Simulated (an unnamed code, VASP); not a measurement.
## Cross-check of InSe between VASP and the unnamed code

Aim: how closely do two programs agree when they are given the same cell, functional and k mesh? The cell is taken from a series of VASP runs on this material, whose earlier steps may have relaxed, scaled or displaced it; both programs get it as it stands.

Main program and level: unnamed code; plane waves, with VASP 6.6.1 beside it; relaxation of cell and atoms at LDA.

**1. The structure**

Symmetry: R3m, No. 160, trigonal system. Conventional cell: a = 3.976 Å, b = 3.976 Å, c = 24.409 Å, α = 90.00°, β = 90.00°, γ = 120.00°. Nearest to In lie 3 Se at 2.62 Å and 1 In at 2.74 Å. Nearest to Se lie 3 In at 2.62 Å. Nearest to Se lie 3 In at 2.62 Å. Farther neighbours and most contacts between anions are not listed.

**2. VASP: relaxation of cell and atoms, LDA**

The relaxed volume is the usual yardstick between codes: its relative difference is about their pressure difference at one cell divided by the bulk modulus.

Lines of VASP's logs that name or quote its potential files are left out.

The input, INCAR:

```
SYSTEM = InSe
PREC = Accurate
ENCUT = 450
EDIFF = 1E-07
NELM = 100
ISMEAR = 0
SIGMA = 0.03
LREAL = .FALSE.
ALGO = Normal
GGA = CA
NBANDS = 25
LORBIT = 11
LWAVE = .FALSE.
LCHARG = .FALSE.
KPAR = 8
IBRION = 2
NSW = 50
ISIF = 3
EDIFFG = -0.002
```

The input, POSCAR:

```
InSe
1.0
    1.9877854000      1.1476484358      8.1364392220
   -1.9877854000      1.1476484358      8.1364392220
    0.0000000000     -2.2952968716      8.1364392220
In Se
2 2
Direct
    0.8876629988      0.8876629988      0.8876629988
    0.0001179726      0.0001179726      0.0001179726
    0.1690047858      0.1690047858      0.1690047858
    0.3855142427      0.3855142427      0.3855142427
```

The input, KPOINTS:

```
Automatic mesh
0
Gamma
10 10 10
0 0 0
```

The projector-augmented-wave data sets are In_d and Se (LDA family, release 64).

Started as:

```console
mpirun -np 8 vasp_std
```

Numbers of over 12 decimals in the logs are rounded to 6 here.

What it wrote:

```text
[banner, memory and clock lines left out]
running    8 mpi-ranks, on    1 nodes
 distrk:  each k-point on    1 cores,    8 groups
 distr:  one band on    1 cores,    1 groups

 POSCAR found type information on POSCAR InSe
 POSCAR found :  2 types and       4 ions
|                                                                             |
|           W    W    AA    RRRRR   N    N  II  N    N   GGGG   !!!           |
|           W    W   A  A   R    R  NN   N  II  NN   N  G    G  !!!           |
|           W    W  A    A  R    R  N N  N  II  N N  N  G       !!!           |
|           W WW W  AAAAAA  RRRRR   N  N N  II  N  N N  G  GGG   !            |
|           WW  WW  A    A  R   R   N   NN  II  N   NN  G    G                |
|           W    W  A    A  R    R  N    N  II  N    N   GGGG   !!!           |
|                                                                             |
|     For optimal performance we recommend to set                             |
|       NCORE = 2 up to number-of-cores-per-socket                            |
|     NCORE specifies how many cores store one orbital (NPAR=cpu/NCORE).      |
|     This setting can greatly improve the performance of VASP for DFT.       |
|     The default, NCORE=1 might be grossly inefficient on modern             |
|     multi-core architectures or massively parallel machines. Do your        |
|     Unfortunately you need to use the default for GW and RPA                |
|     calculations (for HF NCORE is supported but not extensively tested      |
|     yet).                                                                   |
|                                                                             |

 LDA part: xc-table for (Slater(with rela. corr.)+CA(PZ))
 , standard interpolation
 POSCAR, INCAR and KPOINTS ok, starting setup
 FFT: planning ... GRIDC
 FFT: planning ... GRID_SOFT
 FFT: planning ... GRID
 WAVECAR not read
 entering main loop
       N       E                     dE             d eps       ncg     rms          rms(c)
DAV:   1     0.318333237772E+03    0.31833E+03   -0.16144E+04  5800   0.154E+03
DAV:   2     0.186252899378E+02   -0.29971E+03   -0.29340E+03  6000   0.380E+02
DAV:   3    -0.157166429433E+02   -0.34342E+02   -0.33781E+02  7447   0.144E+02
DAV:   4    -0.171055725596E+02   -0.13889E+01   -0.13864E+01  6700   0.313E+01
DAV:   5    -0.171692738995E+02   -0.63701E-01   -0.63695E-01  9355   0.617E+00    0.714E+00
DAV:   6    -0.167213955126E+02    0.44788E+00   -0.93315E-01  7874   0.159E+01    0.436E+00
DAV:   7    -0.166781268948E+02    0.43269E-01   -0.34228E-01  7815   0.431E+00    0.109E+00
DAV:   8    -0.166725956673E+02    0.55312E-02   -0.28791E-02  8874   0.197E+00    0.588E-01
DAV:   9    -0.166717553434E+02    0.84032E-03   -0.46272E-03  6895   0.441E-01    0.142E-01
DAV:  10    -0.166717674461E+02   -0.12103E-04   -0.28811E-04  9006   0.135E-01    0.800E-02
DAV:  11    -0.166717792165E+02   -0.11770E-04   -0.57139E-05  7665   0.813E-02    0.179E-02
DAV:  12    -0.166717758281E+02    0.33884E-05   -0.10454E-05  8576   0.356E-02    0.128E-02
DAV:  13    -0.166717761627E+02   -0.33467E-06   -0.18825E-06  7772   0.837E-03    0.753E-03
DAV:  14    -0.166717762282E+02   -0.65465E-07   -0.50509E-07  5947   0.101E-02
   1 F= -.16671776E+02 E0= -.16671776E+02  d E =-.166718E+02
 curvature:   0.00 expect dE= 0.000E+00 dE for cont linesearch  0.000E+00
 trial: gam= 0.00000 g(F)=  0.182E-07 g(S)=  0.908E-06 ort = 0.000E+00 (trialstep = 0.100E+01)
 search vector abs. value=  0.926E-06
 reached required accuracy - stopping structural energy minimisation
```

Parts of OUTCAR (step 2):

```text
ion  position               nearest neighbor table
   1  0.888  0.888  0.888-   3 2.62   3 2.62   3 2.62   2 2.74
   2  0.000  0.000  0.000-   4 2.62   4 2.62   4 2.62   1 2.74
   3  0.169  0.169  0.169-   1 2.62   1 2.62   1 2.62
   4  0.386  0.386  0.386-   2 2.62   2 2.62   2 2.62

  LATTYP: Found a trigonal (rhomboedric) cell.
 ALAT       =     8.4539949694
 COS(alpha) =     0.8894280373

 Subroutine GETGRP returns: Found  6 space group operations
 (whereof  6 operations were pure point group operations)

The static configuration has the point symmetry C_3v.

 Found    116 irreducible k-points:

   k-points           NKPTS =    116   k-points in BZ     NKDIM =    116   number of bands    NBANDS=     25

   dimension x,y,z NGX =    60 NGY =   60 NGZ =   60
   dimension x,y,z NGXF=   120 NGYF=  120 NGZF=  120

   ENCUT  =  450.0 eV  33.07 Ry    5.75 a.u.  14.62 14.62 14.62*2*pi/ulx,y,z

   NELECT =      38.0000    total number of electrons

 k-points in reciprocal lattice and weights: Automatic mesh
   0.00000000  0.00000000  0.00000000       0.001
   0.10000000  0.00000000  0.00000000       0.006
   0.20000000  0.00000000  0.00000000       0.006
   0.30000000 -0.00000000 -0.00000000       0.006
   0.40000000  0.00000000  0.00000000       0.006
   0.50000000  0.00000000  0.00000000       0.003
   0.10000000  0.10000000  0.00000000       0.006
   0.20000000  0.10000000 -0.00000000       0.012
   0.30000000  0.10000000  0.00000000       0.012
[...]
-0.40000000  0.50000000  0.40000000       0.006
   0.50000000  0.50000000  0.50000000       0.001

 average (electrostatic) potential at core
       1 -96.2397       2 -96.2418       3 -59.9142       4 -59.9145

 E-fermi :   4.6243

 k-point     1 :       0.0000    0.0000    0.0000
  band No.  band energies     occupation
    ...
     15       2.7158      2.00000
     16       3.0554      2.00000
     17       3.0554      2.00000
     18       3.2278      2.00000
     19       3.2278      2.00000
     20       6.2299      0.00000
     21       6.4461      0.00000
     22       8.7047      0.00000
     23       8.7047      0.00000
     24       9.5233      0.00000
    ...

 k-point     2 :       0.1000    0.0000    0.0000
  band No.  band energies     occupation
    ...
     15       2.2356      2.00000
     16       2.8344      2.00000
     17       2.9126      2.00000
     18       3.1202      2.00000
     19       3.2347      2.00000
     20       6.4465      0.00000
     21       6.9738      0.00000
     22       8.1603      0.00000
     23       8.8088      0.00000
     24       9.3186      0.00000
    ...

 k-point     3 :       0.2000    0.0000    0.0000
  band No.  band energies     occupation
    ...
     15       1.2059      2.00000
     16       2.5499      2.00000
     17       2.5962      2.00000
     18       2.8388      2.00000
     19       3.3646      2.00000
     20       6.5711      0.00000
     21       6.8050      0.00000
     22       8.3218      0.00000
     23       8.6680      0.00000
     24       9.0161      0.00000
    ...

  Total        0.0061095      0.0061095     -0.0007761      0.0000000      0.0000000      0.0000000
  in kB        0.0878928      0.0878928     -0.0111646      0.0000000      0.0000000      0.0000000
  external PRESSURE =       0.0548736 kB  Pullay stress =       0.0000000 kB

  energy-cutoff  :      450.00
  volume of cell :      111.37
      direct lattice vectors                 reciprocal lattice vectors
     1.987785400  1.147648436  8.136439222     0.251536207  0.145224497  0.040967962
    -1.987785400  1.147648436  8.136439222    -0.251536207  0.145224497  0.040967962
     0.000000000 -2.295296872  8.136439222     0.000000000 -0.290448994  0.040967962

 POSITION                                       TOTAL-FORCE (eV/Angst)
 -----------------------------------------------------------------------------------
      0.00000      0.00000     21.66725         0.000000     -0.000000     -0.000219
      0.00000      0.00000      0.00288         0.000000      0.000000     -0.000006
      0.00000      0.00000      4.12529         0.000000     -0.000000      0.000503
      0.00000      0.00000      9.41014         0.000000     -0.000000     -0.000278
 -----------------------------------------------------------------------------------
    total drift:                                0.000000      0.000000     -0.000373

  FREE ENERGIE OF THE ION-ELECTRON SYSTEM (eV)
  ---------------------------------------------------
  free  energy   TOTEN  =       -16.6717762282 eV

  energy  without entropy=      -16.6717762279  energy(sigma->0) =      -16.67177623

 reached required accuracy - stopping structural energy minimisation

 total charge
# of ion       s       p       d       tot
------------------------------------------
    1        0.875   0.707   9.884  11.466
    2        0.876   0.704   9.884  11.464
    3        1.479   2.334   0.026   3.839
    4        1.480   2.333   0.025   3.838
--------------------------------------------------
tot          4.710   6.078  19.820  30.607

[... 3 further parts left out ...]
```

The run keeps the 6 symmetry operations of its start, so it cannot find a distortion of lower symmetry.

**3. The unnamed code: relaxation of cell and atoms, LDA**

The unnamed code runs on its default PAW (the set named soft_2) files.

The same cell, functional (in two slightly different forms), mesh and smearing now go to the unnamed code, which takes its cutoff from its data sets.

The input, input.yaml:

```yaml
crystal:
  lattice:
    - [1.9877854, 1.1476484358, 8.136439222]
    - [-1.9877854, 1.1476484358, 8.136439222]
    - [0.0, -2.2952968716, 8.136439222]
  atoms:
    - { symbol: In, position: [0.8876629988, 0.8876629988, 0.8876629988] }
    - { symbol: In, position: [0.0001179726, 0.0001179726, 0.0001179726] }
    - { symbol: Se, position: [0.1690047858, 0.1690047858, 0.1690047858] }
    - { symbol: Se, position: [0.3855142427, 0.3855142427, 0.3855142427] }
hamiltonian:
  xc: lda
  pseudopotentials: { kind: paw }
kpoints:
  mp_grid: { grid: [10, 10, 10] }
scf:
  occupations: { method: gaussian, width: 0.03 }
relax:
  f_tol: 0.01
  max_steps: 60
  cell: { stress_tol: 0.05 }
output:
  forces: true
  stress: true
```

Started as:

```console
dft run input.yaml --threads 4 --pin off --max-ram 9216MiB --backend cpu --events-out ev --progress --plain --runs-dir out
```

What it wrote:

```text
basis.fft_grid_basis auto: the FFT boxes are laid along the combinations [[1, 0, -1], [0, 1, -1], [0, 0, 1]] of the cell's own vectors, 3.976, 3.976 and 8.454 Å long. The dense box has 27×27×60 points. Along the cell's own vectors, as sized, it would have 60×60×60, 4.94 times as many. Of the 6 symmetry operations that the crystal satisfies within crystal.symmetry.tolerance (time reversal apart; of a slab, those that  [...]
Engine: dft, aarch64-unknown-linux-gnu
Pseudopotentials: kind: paw
Pseudopotential: In, paw, valence charge 13, recommended cutoff 420 eV (normal), In.paw
Pseudopotential: Se, paw, valence charge 16, recommended cutoff 420 eV (normal), Se.paw
Functional definition: SPW92
  exchange = slater_x
  correlation = pw_c
Crystal: 4 atoms, lattice volume = 111.369 Å³
Basis set: ecut = 420 eV, 2205 PW (Γ), FFT grids on a1−a3, a2−a3, a3
Bands: 35, of which v1, the nominal top of the filled ones, is band 29 counted from 1 (28 counted from 0)
Symmetry: 6 space group operations
Space group: R3m (ITA 160), of the structure as read, at distance tolerance 4.8e-5 Å
k-points: 116 of 1000 (time reversal used)
Non-local potential: In, projectors of the file, l = 0: 2, l = 1: 2, l = 2: 2, l = 3: 2
Non-local potential: Se, projectors of the file, l = 0: 2, l = 1: 2, l = 2: 3, l = 3: 1
PAW form: soft (Blöchl's): semilocal exchange-correlation on the pseudo side does not see the compensation charge
PAW frozen core: In, regenerated for the run's functional, and the local potential with it (the file was generated under x = pbe(κ = 0.804, μ = 0.219515), c = pbe(β = 0.066725))
PAW frozen core: Se, regenerated for the run's functional, and the local potential with it (the file was generated under x = pbe(κ = 0.804, μ = 0.219515), c = pbe(β = 0.066725))
PAW one-centre angular grid: In, 590 points (default); XC on 64 Gauss nodes
PAW one-centre angular grid: Se, 590 points (default); XC on 64 Gauss nodes
Initial density: superposition of atomic densities (neutral atoms: chi_scale 0, normalization atom), corrected by the library's trained network
Initial wavefunctions: pseudopotential atomic-orbital guess
Functional: x = slater, c = lda
SCF iter   1: F=—  HF=-21682.768074 eV  |F-HF|=—  |Δ(HF+E_count)|=         —  Δρ=6.94e-3  dr2=5.75e-2  ethr=1.77e-3  ⟨swp⟩=6.8  Hψ=17716  notcnv=0
preconditioner: auto → Resta (q_TF=auto, 2.447 Å⁻¹)  ε∞=3.4  [insulator: Δε(μ)=0.178 eV  Ē_g=13.921 eV  σ=0.030 eV  W_gap=1.00  n_scr=30 (ndim 8)  ℏωp=21.7 eV  f_vac=0.064  D(μ)=0.00/eV (n_scr^D=0)  ε∞_Penn≈3.4]
SCF iter   2: F=—  HF=-21682.753709 eV  |F-HF|=—  |Δ(HF+E_count)|=   1.44e-2  Δρ=2.90e-3  dr2=5.17e-3  ethr=9.92e-5  ⟨swp⟩=3.9  Hψ=7895  notcnv=0  defer=134
SCF iter   3: F=—  HF=-21682.752583 eV  |F-HF|=—  |Δ(HF+E_count)|=   1.13e-3  Δρ=9.42e-4  dr2=7.53e-4  ethr=8.92e-6  ⟨swp⟩=2.0  Hψ=5086  notcnv=0  defer=134
SCF iter   4: F=—  HF=-21682.752490 eV  |F-HF|=—  |Δ(HF+E_count)|=   9.38e-5  Δρ=2.34e-4  dr2=5.70e-5  ethr=1.30e-6  ⟨swp⟩=2.0  Hψ=4523  notcnv=0  defer=134
SCF iter   5: F=—  HF=-21682.752491 eV  |F-HF|=—  |Δ(HF+E_count)|=   1.08e-6  Δρ=4.74e-5  dr2=2.54e-6  ethr=9.83e-8  ⟨swp⟩=3.0  Hψ=7286  notcnv=0  defer=134
SCF iter   6: F=—  HF=-21682.752492 eV  |F-HF|=—  |Δ(HF+E_count)|=   8.43e-7  Δρ=9.86e-6  dr2=1.49e-7  ethr=4.38e-9  ⟨swp⟩=2.0  Hψ=7258  notcnv=0  defer=134
SCF iter   7: F=-21682.752492 eV  HF=-21682.752492 eV  |F-HF|=7.93e-10  |Δ(HF+E_count)|=   3.19e-8  Δρ=3.82e-6  dr2=2.19e-8  ethr=1.72e-10  ⟨swp⟩=4.0  Hψ=14616  notcnv=0
SCF 1 converged in 7 iterations: F = -21682.752492 eV  dr2 = 2.19e-8
  greatest PAW one-centre occupation: 1.000 electrons in one spin orbital (limit 2), on the Se atom at site 2 (counted from 0), in its partial waves of l = 2
relax step   1: F+E_penalty+E_count = -21682.75249150 eV  Δ(F+E_penalty+E_count) = +0.000e0 eV  max|allowed force component| = 2.796e-2 eV/Å  Δτ_max = 0.0000 Å  P = -0.151 GPa  Ω = 111.369 Å³  (7 SCF iters, dr2 threshold 1.00e-7 eV, accepted)
[...]
relax step   2: F+E_penalty+E_count = -21682.75242728 eV  Δ(F+E_penalty+E_count) = +6.422e-5 eV  max|allowed force component| = 3.530e-2 eV/Å  Δτ_max = 0.0099 Å  P = +0.120 GPa  Ω = 111.187 Å³  energy of the carried Pulay correction = +3.246e-5 eV  (5 SCF iters, dr2 threshold 7.53e-8 eV, rejected (line search))
[...]
relax step   3: F+E_penalty+E_count = -21682.75269568 eV  Δ(F+E_penalty+E_count) = -2.042e-4 eV  max|allowed force component| = 8.444e-4 eV/Å  Δτ_max = 0.0013 Å  P = +0.010 GPa  Ω = 111.106 Å³  energy of the carried Pulay correction = +4.680e-5 eV  (8 SCF iters, accepted)
[...]
relax step   4: F+E_penalty+E_count = -21682.75265269 eV  Δ(F+E_penalty+E_count) = +4.300e-5 eV  max|allowed force component| = 8.480e-4 eV/Å  Δτ_max = 0.0000 Å  P = +0.011 GPa  Ω = 111.106 Å³  stress off target by 1.20e-2 GPa  SCF on the basis re-selected at this cell (its energy is not comparable with the rows above)  (4 SCF iters)
basis re-selected at this cell: Δ(F+E_penalty+E_count) = +4.300e-5 eV, ΔP = +0.000 GPa vs the last step (what re-selecting the basis moved, of the pressure what is left beyond the Pulay correction that the steps carried, after the strain that the cell walked since its last selection, with what the two solves' SCF thresholds leave and, on support functions, any second-order correction that the steps lacked; it is no m [...]
SCF converged after 4 iterations
Free energy (F): -21682.752653 eV
Harris-Foulkes:  -21682.752653 eV  (|F-HF|=3.64e-12)
Internal energy: -21682.752653 eV  (E = F + TS)
E sigma→0 (E₀):  -21682.752653 eV
Fermi energy:    7.820919 eV
--- Per-component energies (eV) ---
  E_band       = -899.728949
  E_kinetic    = 726.835716
  E_local      = -7730.683261  (includes V_loc(G=0)·N_el)
  E_nonlocal   = -437.833902
  E_hartree    = 3560.803953
  E_xc         = -634.436261
  E_vxc        = -399.424477  (∫ρ·V_xc dr)
  E_paw        = -11685.110283  (= ΣΔE_a)
  E_vpaw       = -180.229863  (= ΣTr[D̂ρ^β])
  E_aug_tail   = -0.001151  (compensation charges beyond the density's cutoff)
  E_ewald      = -5487.331262
  E_core_change = 5.003797  (= ΣΔE_core)
  E_smearing   = -0.000000  (= −TS)
  E_closure    = -0.000000  (closes the sum)
  Σ components = -21682.752653   (vs F -21682.752653, Δ=0.00e0)
--- Forces (eV/Å), atoms counted from 1 ---
  atom   1  In    -0.00000000    -0.00000000     0.00045102
  atom   2  In     0.00000000    -0.00000000    -0.00084771
  atom   3  Se     0.00000000     0.00000000     0.00067780
  atom   4  Se     0.00000000     0.00000000    -0.00027988
  max |Σ_I F_I| component: 1.23e-6 eV/Å
--- Stress (GPa, compression-positive) ---
        0.012018       0.000000       0.000000
        0.000000       0.012018      -0.000000
        0.000000      -0.000000       0.007689
  P = ⅓ Tr σ = 0.0106 GPa (0.106 kbar)
--- Relaxed structure (3 steps of the walk, 2 accepted, 1 SCFs on fresh bases) ---
  F+E_penalty+E_count = -21682.75265269 eV   max|allowed force component| = 8.480e-4 eV/Å   (the final SCF, on the basis selected at the relaxed cell)
  cell:  # Å, volume = 111.1063 Å³
    - [1.986527, 1.146922, 8.127535]
    - [-1.986527, 1.146922, 8.127535]
    - [0, -2.293844, 8.127535]
  atoms:
    - { symbol: In, position: [0.887660, 0.887660, 0.887660] }
    - { symbol: In, position: [0.000121148, 0.000121148, 0.000121148] }
    - { symbol: Se, position: [0.169058, 0.169058, 0.169058] }
    - { symbol: Se, position: [0.385460, 0.385460, 0.385460] }
```

Wall time 40 s (4 threads of Arm Neoverse V1, shared host); peak memory 0.61 GiB; 2.4 min of CPU time.

**4. Comparison**

Known differences besides the potentials themselves: the two LDA forms differ slightly; both relaxations stop at a tolerance, which leaves soft axes loose, and VASP keeps its plane-wave basis; the data sets hold 58 valence electrons in the unnamed code (default PAW (the set named soft_2) files) and 38 in VASP; the cutoff is 420 eV in the unnamed code and 450 eV in VASP; VASP's log shows a relativistic correction to its local exchange, the unnamed code's none; the unnamed code adds a Pulay correction to the stress that steers its cell, VASP none. Total energies have different zeros and are not compared.

The two programs side by side:

```tsv
quantity	unnamed code	VASP	difference
volume (Å³)	111.11	111.37	-0.24 %
edge a after relaxation, in the typed setting (Å)	8.445	8.454	-0.11 %
```

The walks stopped with 0.01 GPa left in the unnamed code and 0.01 GPa in VASP; each walk ends within a tolerance, so the volume difference is uncertain by about these residues over the bulk modulus, most in soft cells.

**5. Summary of results**

```json
{
 "difference in volume (relaxation of cell and atoms, LDA)": "-0.24 %"
}
```

The difference in volume is -0.24 % (relaxation of cell and atoms, LDA), within the 1.2 % picked in this series as the mark of a large difference, as far as the stopping tolerances let one tell. How closely two codes agree says nothing of how well the functional describes the real material.

[Lines on the potential files, build, host, timing and source positions are cut from VASP's logs without a mark.]

[Logs are printed without paths, hosts, clocks, repeated set-up lines and the standing remarks that a program may print on its own settings, such as how far it seeks lower states.]

[Hosts, paths, dates, database ids (printed as entryN), source tags and the programs' standing remarks are cut or masked in the printed files.]
